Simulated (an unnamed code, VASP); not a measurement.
# Cross-check of MoP between VASP and the unnamed code

Aim: how closely do two programs agree when they are given the same cell, functional and k mesh? The cell is taken from a series of runs on this material, whose earlier steps may have relaxed, scaled, displaced or heated it; both programs get it as it stands.

Method: plane waves, with VASP 6.6.1 beside it; BLYP with D3(BJ), in the unnamed code.

### Step 1. The structure

It takes space group P-6m2 (No. 187, hexagonal). Conventional cell: a = 3.223 Å, b = 3.223 Å, c = 3.191 Å, α = 90.00°, β = 90.00°, γ = 120.00°. Nearest to Mo lie 6 P at 2.45 Å. Nearest to P lie 6 Mo at 2.45 Å. Farther neighbours are not listed.

### Step 2. The unnamed code: relaxation of cell and atoms, BLYP with D3(BJ)

The unnamed code runs on its default PAW (the set named soft_2) files.

The relaxed volume is the usual yardstick between codes: in a stiff, nearly cubic crystal its relative difference is about their pressure difference at one cell divided by the bulk modulus.

Input file input.yaml:

```yaml
crystal:
  lattice:
    - [3.223, 0.0, 0.0]
    - [-1.6115, 2.7911998764, 0.0]
    - [0.0, 0.0, 3.191]
  atoms:
    - { symbol: Mo, position: [0.0, 0.0, 0.0] }
    - { symbol: P, position: [0.3333333333, 0.6666666667, 0.5] }
kpoints:
  mp_grid: { grid: [12, 12, 12] }
hamiltonian:
  xc: blyp
  dispersion: d3bj
scf:
  occupations: { method: gaussian, width: 0.1 }
output:
  forces: true
  stress: true
  eigenvalues: true
relax:
  adjacent_minimum: "off"
  f_tol: 0.005
  max_steps: 60
  cell: { stress_tol: 0.03 }
```

Run with:

```
dft run input.yaml --threads 4 --pin off --max-ram 8192MiB --backend cpu --events-out ev --progress --plain --runs-dir out
```

Numbers of over 12 decimals in the logs are rounded to 6 here.

What it wrote:

```text
Engine: dft, x86_64-unknown-linux-gnu
Pseudopotentials: kind: paw
Pseudopotential: Mo, paw, valence charge 14, recommended cutoff 420 eV (normal), Mo.paw
Pseudopotential: P, paw, valence charge 5, recommended cutoff 420 eV (normal), P.paw
Functional definition: BLYP
  parameter beta = 0.0042
  parameter a = 0.04918
  parameter b = 0.132
  parameter c = 0.2533
  parameter d = 0.349
  exchange = b88_x(beta = beta)
  correlation = lyp_c(a = a, b = b, c = c, d = d)
Crystal: 2 atoms, lattice volume = 28.706 Å³
Basis set: ecut = 420 eV, 551 PW (Γ), exchange–correlation on 48×48×48 points (8 copies of the dense FFT grid, shifted against one another)
Bands: 14, of which v1, the nominal top of the filled ones, is band 10 counted from 1 (9 counted from 0)
Symmetry: 12 space group operations
Space group: P-6m2 (ITA 187), of the structure as read, at distance tolerance 3.1e-5 Å
k-points: 133 of 1728 (time reversal used)
Non-local potential: Mo, projectors of the file, l = 0: 3, l = 1: 2, l = 2: 2, l = 3: 1
Non-local potential: P, projectors of the file, l = 0: 2, l = 1: 2, l = 2: 2
PAW form: soft (Blöchl's): semilocal exchange-correlation on the pseudo side does not see the compensation charge
PAW frozen core: Mo, regenerated for the run's functional, and the local potential with it (the file was generated under x = pbe(κ = 0.804, μ = 0.219515), c = pbe(β = 0.066725))
PAW frozen core: P, regenerated for the run's functional, and the local potential with it (the file was generated under x = pbe(κ = 0.804, μ = 0.219515), c = pbe(β = 0.066725))
PAW one-centre angular grid: Mo, 590 points (default); XC on 64 Gauss nodes
PAW one-centre angular grid: P, 110 points (default); XC on 64 Gauss nodes
Initial density: superposition of atomic densities (neutral atoms: chi_scale 0, normalization atom), corrected by the library's trained network
Initial wavefunctions: pseudopotential atomic-orbital guess
Functional: x = b88, c = lyp
SCF iter   1: F=—  HF=-5732.604206 eV  |F-HF|=—  |Δ(HF+E_count)|=         —  Δρ=1.29e-2  dr2=4.58e-2  ethr=1.77e-3  ⟨swp⟩=5.2  Hψ=10976  notcnv=0
preconditioner: auto → none  [metal: Δε(μ)=0.057 eV  Ē_g=8.769 eV  σ=0.100 eV  W_gap=0.31  n_scr=8 (ndim 8)  ℏωp=23.0 eV  f_vac=0.000  D(μ)=0.87/eV (n_scr^D=8)  sad-step TF]
SCF iter   2: F=—  HF=-5732.595500 eV  |F-HF|=—  |Δ(HF+E_count)|=   8.71e-3  Δρ=7.61e-3  dr2=1.75e-2  ethr=2.41e-4  ⟨swp⟩=1.0  Hψ=2926  notcnv=0
SCF iter   3: F=—  HF=-5732.590829 eV  |F-HF|=—  |Δ(HF+E_count)|=   4.67e-3  Δρ=6.51e-4  dr2=1.07e-4  ethr=9.22e-5  ⟨swp⟩=2.0  Hψ=2723  notcnv=0
SCF iter   4: F=—  HF=-5732.590835 eV  |F-HF|=—  |Δ(HF+E_count)|=   5.56e-6  Δρ=1.89e-4  dr2=8.92e-6  ethr=5.61e-7  ⟨swp⟩=2.0  Hψ=3088  notcnv=0
SCF iter   5: F=—  HF=-5732.590839 eV  |F-HF|=—  |Δ(HF+E_count)|=   4.28e-6  Δρ=3.27e-5  dr2=2.45e-7  ethr=4.70e-8  ⟨swp⟩=2.6  Hψ=2812  notcnv=0  defer=1
SCF iter   6: F=-5732.590839 eV  HF=-5732.590839 eV  |F-HF|=7.40e-9  |Δ(HF+E_count)|=   7.31e-8  Δρ=7.34e-6  dr2=1.47e-8  ethr=5.26e-10  ⟨swp⟩=6.8  Hψ=8555  notcnv=0
SCF 1 converged in 6 iterations: F = -5732.590839 eV  dr2 = 1.47e-8
  greatest PAW one-centre occupation: 0.998 electrons in one spin orbital (limit 2), on the Mo atom at site 0 (counted from 0), in its partial waves of l = 0
relax step   1: F+E_penalty+E_count = -5732.59083885 eV  Δ(F+E_penalty+E_count) = +0.000e0 eV  max|allowed force component| = 9.252e-18 eV/Å  Δτ_max = 0.0000 Å  P = -2.838 GPa  Ω = 28.706 Å³  (6 SCF iters, dr2 threshold 1.00e-7 eV, accepted)
[...]
relax step   4: F+E_penalty+E_count = -5732.59418402 eV  Δ(F+E_penalty+E_count) = -2.849e-5 eV  max|allowed force component| = 3.701e-17 eV/Å  Δτ_max = 0.0000 Å  P = -0.016 GPa  Ω = 28.350 Å³  energy of the carried Pulay correction = +7.452e-5 eV  (6 SCF iters, dr2 threshold 1.34e-7 eV, accepted)
[...]
relax step   5: F+E_penalty+E_count = -5732.59418463 eV  Δ(F+E_penalty+E_count) = -6.021e-7 eV  max|allowed force component| = 0.000e0 eV/Å  Δτ_max = 0.0000 Å  P = +0.000 GPa  Ω = 28.348 Å³  energy of the carried Pulay correction = +7.487e-5 eV  (6 SCF iters, dr2 threshold 3.39e-9 eV, accepted)
[...]
relax step   6: F+E_penalty+E_count = -5732.59411931 eV  Δ(F+E_penalty+E_count) = +6.532e-5 eV  max|allowed force component| = 0.000e0 eV/Å  Δτ_max = 0.0000 Å  P = -0.003 GPa  Ω = 28.348 Å³  stress off target by 3.65e-3 GPa  SCF on the basis re-selected at this cell (its energy is not comparable with the rows above)  (7 SCF iters)
basis re-selected at this cell: Δ(F+E_penalty+E_count) = +6.532e-5 eV, ΔP = -0.003 GPa vs the last step (what re-selecting the basis moved, of the pressure what is left beyond the Pulay correction that the steps carried, after the strain that the cell walked since its last selection, with what the two solves' SCF thresholds leave and, on support functions, any second-order correction that the steps lacked; it is no measure of the basis error at this ecutwfc). This SCF's stress stands 3.65e-3 GPa from its target on what of the cell is left free (relax.cell.stress_tol is 3.00e-2 GPa) and its largest allowed force component is 0.00e0 eV/Å (relax.f_tol is 5.00e-3 eV/Å): [rest of the remark cut]
SCF converged after 7 iterations
Free energy (F): -5732.594119 eV
Harris-Foulkes:  -5732.594119 eV  (|F-HF|=9.09e-13)
Internal energy: -5732.589602 eV  (E = F + TS)
E sigma→0 (E₀):  -5732.591861 eV
Entropy (-TS):   -0.004517 eV (-2.258 meV/atom)
Fermi energy:    17.994627 eV
--- Per-component energies (eV) ---
  E_band       = -48.632324
  E_kinetic    = 520.644463
  E_local      = -1022.219437  (includes V_loc(G=0)·N_el)
  E_nonlocal   = 178.425157
  E_hartree    = 357.056224
  E_xc         = -243.406228
  E_vxc        = -287.428256  (∫ρ·V_xc dr)
  E_paw        = -3793.124680  (= ΣΔE_a)
  E_vpaw       = -152.166737  (= ΣTr[D̂ρ^β])
  E_aug_tail   = 0.000037  (compensation charges beyond the density's cutoff)
  E_ewald      = -1727.181041
  E_disp       = -2.888958  (pairwise vdW)
  E_core_change = 0.104860  (= ΣΔE_core)
  E_smearing   = -0.004517  (= −TS)
  E_closure    = -0.000000  (closes the sum)
  Σ components = -5732.594119   (vs F -5732.594119, Δ=0.00e0)
--- Forces (eV/Å), atoms counted from 1 ---
  atom   1  Mo     0.00000000    -0.00000000     0.00000000
  atom   2  P      0.00000000    -0.00000000     0.00000000
  max |Σ_I F_I| component: 1.48e-16 eV/Å
--- Stress (GPa, compression-positive) ---
       -0.003297       0.000000       0.000000
       -0.000000      -0.003297       0.000000
        0.000000       0.000000      -0.003651
  P = ⅓ Tr σ = -0.0034 GPa (-0.034 kbar)
--- Band table (eV; the first three rows and the last of 133) ---
  k-point 0: bands = [... 6 lower, 14.6584, 14.6584, 17.3148, 18.2572, 18.2572, 22.1339, 22.1339, 23.7914]
  k-point 1: bands = [... 6 lower, 14.7110, 14.7110, 17.2639, 17.9708, 17.9708, 22.3534, 22.3534, 23.8897]
  k-point 2: bands = [... 6 lower, 14.8581, 14.8581, 17.3221, 17.3642, 17.3642, 22.5648, 22.5648, 24.1556]
  k-point 132: bands = [... 6 lower, 12.3590, 14.8481, 16.7436, 19.5710, 21.3148, 22.2444, 22.4033, 23.1414]
--- Relaxed structure (5 steps of the walk, 5 accepted, 1 SCFs on fresh bases) ---
  F+E_penalty+E_count = -5732.59411931 eV   max|allowed force component| = 0.000e0 eV/Å   (the final SCF, on the basis selected at the relaxed cell)
  cell:  # Å, volume = 28.3479 Å³
    - [3.210602, 0, 0.0]
    - [-1.605301, 2.780463, 0.0]
    - [0.0, 0.0, 3.175542]
  atoms:
    - { symbol: Mo, position: [0, -3.700743415524894e-17, 0.0] }
    - { symbol: P, position: [0.333333, 0.666667, 0.5] }
```

The job ended after 7.5 s (4 threads of Intel Xeon Platinum 8559C (Emerald Rapids), shared host; peak memory 0.47 GiB).

### Step 3. VASP: relaxation of cell and atoms, BLYP with D3(BJ)

The same cell, functional (in two slightly different forms), mesh and smearing now go to VASP, with its own data sets.

Lines of VASP's logs that name or quote its potential files are left out.

Input file INCAR:

```
SYSTEM = MoP
PREC = Accurate
ENCUT = 500
EDIFF = 1E-07
NELM = 120
ISMEAR = 0
SIGMA = 0.1
LREAL = .FALSE.
ALGO = Normal
GGA = B5
ALDAX = 1
AGGAX = 1
AGGAC = 1
ALDAC = 0
IVDW = 12
VDW_S6 = 1
VDW_S8 = 2.6996
VDW_A1 = 0.4298
VDW_A2 = 4.2359
NBANDS = 15
LASPH = .TRUE.
LORBIT = 11
LWAVE = .FALSE.
LCHARG = .FALSE.
ISIF = 3
IBRION = 2
NSW = 80
EDIFFG = -0.005
GGA_COMPAT = .FALSE.
NELMIN = 4
```

Input file POSCAR:

```
MoP
1.0
    3.2230000000      0.0000000000      0.0000000000
   -1.6115000000      2.7912000000      0.0000000000
    0.0000000000      0.0000000000      3.1910000000
Mo P
1 1
Direct
    0.0000000000      0.0000000000      0.0000000000
    0.3333333333      0.6666666667      0.5000000000
```

Input file KPOINTS:

```
Automatic mesh
0
Gamma
12 12 12
0 0 0
```

PAW data sets: Mo_sv and P (PBE family, release 64).

Run with:

```
mpirun -np 1 vasp_std
```

What it wrote:

```text
[banner, memory and clock lines left out]
running    1 mpi-ranks, on    1 nodes
 distrk:  each k-point on    1 cores,    1 groups
 distr:  one band on    1 cores,    1 groups

 POSCAR found type information on POSCAR MoP
 POSCAR found :  2 types and       2 ions
|                                                                             |
|               ----> ADVICE to this user running VASP <----                  |
|                                                                             |
|     You enforced a specific xc type in the INCAR file but a different       |
|     [... a line on the potential file left out ...]
|     I HOPE YOU KNOW WHAT YOU ARE DOING!                                     |
|                                                                             |

 LDA part: xc-table for (Slater(with rela. corr.)+VWN5), standard interpolation
 POSCAR, INCAR and KPOINTS ok, starting setup
 FFT: planning ... GRIDC
 FFT: planning ... GRID_SOFT
 FFT: planning ... GRID
 WAVECAR not read
 entering main loop
       N       E                     dE             d eps       ncg     rms          rms(c)
DAV:   1     0.118831942309E+03    0.11883E+03   -0.98409E+03  3998   0.117E+03
DAV:   2    -0.136795783015E+02   -0.13251E+03   -0.12961E+03  4963   0.323E+02
DAV:   3    -0.161120331766E+02   -0.24325E+01   -0.24084E+01  4788   0.422E+01
DAV:   4    -0.161240120921E+02   -0.11979E-01   -0.11977E-01  4921   0.338E+00
DAV:   5    -0.161241168859E+02   -0.10479E-03   -0.10479E-03  4879   0.300E-01    0.206E+01
DAV:   6    -0.151651895586E+02    0.95893E+00   -0.43042E+00  4368   0.173E+01    0.453E+00
DAV:   7    -0.151335390500E+02    0.31651E-01   -0.27357E-01  4088   0.457E+00    0.391E+00
DAV:   8    -0.151320548489E+02    0.14842E-02   -0.24194E-02  5068   0.135E+00    0.185E-01
DAV:   9    -0.151322660589E+02   -0.21121E-03   -0.65378E-04  4487   0.224E-01    0.126E-01
DAV:  10    -0.151323897499E+02   -0.12369E-03   -0.23582E-04  4774   0.130E-01    0.256E-02
DAV:  11    -0.151323933666E+02   -0.36167E-05   -0.24419E-05  4585   0.483E-02    0.210E-02
DAV:  12    -0.151323928433E+02    0.52332E-06   -0.27547E-06  4592   0.132E-02    0.165E-03
DAV:  13    -0.151323927961E+02    0.47237E-07   -0.13712E-07  3309   0.349E-03
   1 F= -.17983916E+02 E0= -.17981652E+02  d E =-.179839E+02
 curvature:   0.00 expect dE= 0.000E+00 dE for cont linesearch  0.000E+00
 trial: gam= 0.00000 g(F)=  0.427E-45 g(S)=  0.107E-01 ort = 0.000E+00 (trialstep = 0.100E+01)
 search vector abs. value=  0.107E-01
 bond charge predicted
       N       E                     dE             d eps       ncg     rms          rms(c)
DAV:   1    -0.152068734634E+02   -0.74481E-01   -0.37234E+00  4088   0.219E+01    0.498E+00
DAV:   2    -0.150583897773E+02    0.14848E+00   -0.58408E-01  4053   0.749E+00    0.773E-01
DAV:   3    -0.150473376725E+02    0.11052E-01   -0.18531E-02  4403   0.103E+00    0.404E-01
DAV:   4    -0.150450907942E+02    0.22469E-02   -0.10213E-02  4277   0.897E-01    0.307E-01
DAV:   5    -0.150452344643E+02   -0.14367E-03   -0.15888E-04  5047   0.113E-01    0.152E-01
DAV:   6    -0.150452725619E+02   -0.38098E-04   -0.88917E-05  4382   0.739E-02    0.110E-02
DAV:   7    -0.150452724670E+02    0.94883E-07   -0.34472E-06  4865   0.140E-02    0.625E-03
DAV:   8    -0.150452723738E+02    0.93157E-07   -0.90879E-08  3395   0.257E-03
   2 F= -.17978529E+02 E0= -.17976315E+02  d E =0.538710E-02
 trial-energy change:    0.005387  1 .order    0.005558   -0.010658    0.021774
 step:   0.3357(harm=  0.3286)  dis= 0.00000  next Energy=   -17.985711 (dE=-0.180E-02)
 bond charge predicted
       N       E                     dE             d eps       ncg     rms          rms(c)
DAV:   1    -0.151805218689E+02   -0.13525E+00   -0.16644E+00  4067   0.147E+01    0.306E+00
DAV:   2    -0.151141646478E+02    0.66357E-01   -0.30593E-01  4046   0.524E+00    0.512E-01
DAV:   3    -0.151081055517E+02    0.60591E-02   -0.11452E-02  4319   0.759E-01    0.249E-01
DAV:   4    -0.151070670747E+02    0.10385E-02   -0.49445E-03  4200   0.606E-01    0.154E-01
DAV:   5    -0.151071127502E+02   -0.45675E-04   -0.11139E-04  5245   0.914E-02    0.972E-02
DAV:   6    -0.151071201362E+02   -0.73860E-05   -0.46053E-05  4284   0.498E-02    0.623E-03
DAV:   7    -0.151071200670E+02    0.69178E-07   -0.21763E-06  4788   0.125E-02    0.466E-03
DAV:   8    -0.151071200333E+02    0.33764E-07   -0.65701E-08  3073   0.255E-03
   3 F= -.17985728E+02 E0= -.17983482E+02  d E =-.181257E-02
 curvature:  -0.16 expect dE=-0.320E-06 dE for cont linesearch -0.590E-07
 trial: gam=-0.00562 g(F)=  0.204E-44 g(S)=  0.195E-05 ort = 0.618E-04 (trialstep = 0.867E+00)
 search vector abs. value=  0.159E-05
 reached required accuracy - stopping structural energy minimisation
```

Parts of OUTCAR (step 3):

```text
ion  position               nearest neighbor table
   1  0.000  0.000  0.000-   2 2.45   2 2.45   2 2.45   2 2.45   2 2.45   2 2.45
   2  0.333  0.667  0.500-   1 2.45   1 2.45   1 2.45   1 2.45   1 2.45   1 2.45

  LATTYP: Found a hexagonal cell.
 ALAT       =     3.2230000000
 C/A-ratio  =     0.9900713621

 Subroutine GETGRP returns: Found 12 space group operations
 (whereof 12 operations were pure point group operations)

The static configuration has the point symmetry D_3h.

 Found    133 irreducible k-points:

   k-points           NKPTS =    133   k-points in BZ     NKDIM =    133   number of bands    NBANDS=     15

   dimension x,y,z NGX =    24 NGY =   24 NGZ =   24
   dimension x,y,z NGXF=    48 NGYF=   48 NGZF=   48

   ENCUT  =  500.0 eV  36.75 Ry    6.06 a.u.   5.88  5.88  5.82*2*pi/ulx,y,z

   NELECT =      19.0000    total number of electrons

 k-points in reciprocal lattice and weights: Automatic mesh
   0.00000000  0.00000000  0.00000000       0.001
   0.08333333 -0.00000000  0.00000000       0.003
   0.16666667  0.00000000  0.00000000       0.003
   0.25000000 -0.00000000  0.00000000       0.003
   0.33333333 -0.00000000  0.00000000       0.003
   0.41666667  0.00000000  0.00000000       0.003
   0.50000000 -0.00000000  0.00000000       0.002
   0.08333333  0.08333333  0.00000000       0.003
   0.16666667  0.08333333  0.00000000       0.007
[...]
0.33333333  0.25000000  0.50000000       0.007
   0.33333333  0.33333333  0.50000000       0.001

 Edisp (eV)   -2.93326

 average (electrostatic) potential at core
       1 -69.4823       2 -76.9236

 E-fermi :  12.5528

 k-point     1 :       0.0000    0.0000    0.0000
  band No.  band energies     occupation
    ...
      5      -1.3471      2.00000
      6       8.4620      2.00000
      7       9.2191      2.00000
      8       9.2191      2.00000
      9      11.8695      2.00000
     10      12.8133      0.00023
     11      12.8133      0.00023
     12      16.6752      0.00000
     13      16.6752      0.00000
     14      18.3575      0.00000
    ...

 k-point     2 :       0.0833   -0.0000    0.0000
  band No.  band energies     occupation
    ...
      5      -1.2201      2.00000
      6       8.3775      2.00000
      7       9.1334      2.00000
      8       9.3303      2.00000
      9      11.1755      2.00000
     10      12.7615      0.00316
     11      13.6050      0.00000
     12      16.1550      0.00000
     13      16.4318      0.00000
     14      18.8141      0.00000
    ...

 k-point     3 :       0.1667    0.0000    0.0000
  band No.  band energies     occupation
    ...
      5      -0.8542      2.00000
      6       7.9015      2.00000
      7       9.1817      2.00000
      8       9.6470      2.00000
      9      10.2963      2.00000
     10      12.6242      0.31208
     11      14.7474      0.00000
     12      15.1493      0.00000
     13      15.8850      0.00000
     14      19.6713      0.00000
    ...

 Edisp (eV)   -2.87861

  Total      -0.00601    -0.00601     0.00290     0.00000     0.00000     0.00000
  in kB      -0.33878    -0.33878     0.16322     0.00000     0.00000     0.00000
  external pressure =       -0.17 kB  Pullay stress =        0.00 kB

  energy-cutoff  :      500.00
  volume of cell :       28.44
      direct lattice vectors                 reciprocal lattice vectors
     3.214443321  0.000000000  0.000000000     0.311095857  0.179611269  0.000000000
    -1.607221661  2.783789698  0.000000000    -0.000000000  0.359222538  0.000000000
     0.000000000 -0.000000000  3.178694575    -0.000000000 -0.000000000  0.314594553

 POSITION                                       TOTAL-FORCE (eV/Angst)
 -----------------------------------------------------------------------------------
     -0.00000     -0.00000      3.17869        -0.000000      0.000000      0.000000
     -0.00000      1.85586      1.58935         0.000000     -0.000000     -0.000000
 -----------------------------------------------------------------------------------
    total drift:                               -0.000000      0.000002      0.000000

  FREE ENERGIE OF THE ION-ELECTRON SYSTEM (eV)
  ---------------------------------------------------
  free  energy   TOTEN  =       -17.9857283446 eV

  energy  without entropy=      -17.9812358330  energy(sigma->0) =      -17.98348209

 reached required accuracy - stopping structural energy minimisation

 total charge
# of ion       s       p       d       tot
------------------------------------------
    1        2.274   6.195   4.180  12.649
    2        1.025   1.549   0.000   2.574
--------------------------------------------------
tot          3.299   7.743   4.180  15.223

[... 3 further parts left out ...]
```

CONTCAR:

```
MoP
   1.00000000000000
     3.2144433213111316    0.0000000000000000    0.0000000000000000
    -1.6072216606555658    2.7837896978989676    0.0000000000000000
     0.0000000000000000   -0.0000000000000000    3.1786945747937136
  Mo              P
     1     1
Direct
     0.0000000000000000    0.0000000000000000    1.0000000000000000
     0.3333333332999970    0.6666666667000030    0.5000000000000000
```

### Step 4. Side by side

Known differences besides the potentials themselves: the cutoff is 420 eV in the unnamed code and 500 eV in VASP; the unnamed code makes its cores anew for this functional, VASP keeps those of its PBE data sets; VASP's log shows a relativistic correction to its local exchange, the unnamed code's none; the unnamed code adds a Pulay correction to the stress that steers its cell, VASP none. Total energies have different zeros and are not compared.

Compared:

```csv
quantity,unnamed code,VASP,difference
volume (Å³),28.35,28.44,-0.34 %
"edge a after relaxation, in the typed setting (Å)",3.211,3.214,-0.12 %
"edge c after relaxation, in the typed setting (Å)",3.175,3.179,-0.10 %
```

### Step 5. Outcome

```
difference in volume (relaxation of cell and atoms, BLYP with D3(BJ)) : -0.34 %
```

The difference in volume is -0.34 % (relaxation of cell and atoms, BLYP with D3(BJ)), within the 1.2 % picked in this series as the mark of a large difference, as far as the stopping tolerances let one tell. 1 further pair of this series is not shown here. Such differences can come from data sets, numerical settings and the points named under the comparisons, not from the functional's error against experiment.

[Lines on the potential files, build, host, timing and source positions are cut from VASP's logs without a mark.]

[Logs are printed without paths, hosts, clocks, repeated set-up lines and the standing remarks that a program may print on its own settings, such as how far it seeks lower states.]

[Hosts, paths, dates, database ids (printed as entryN), source tags and the programs' standing remarks are cut or masked in the printed files.]

[VASP runs that did not converge can be left out without a line of their own.]
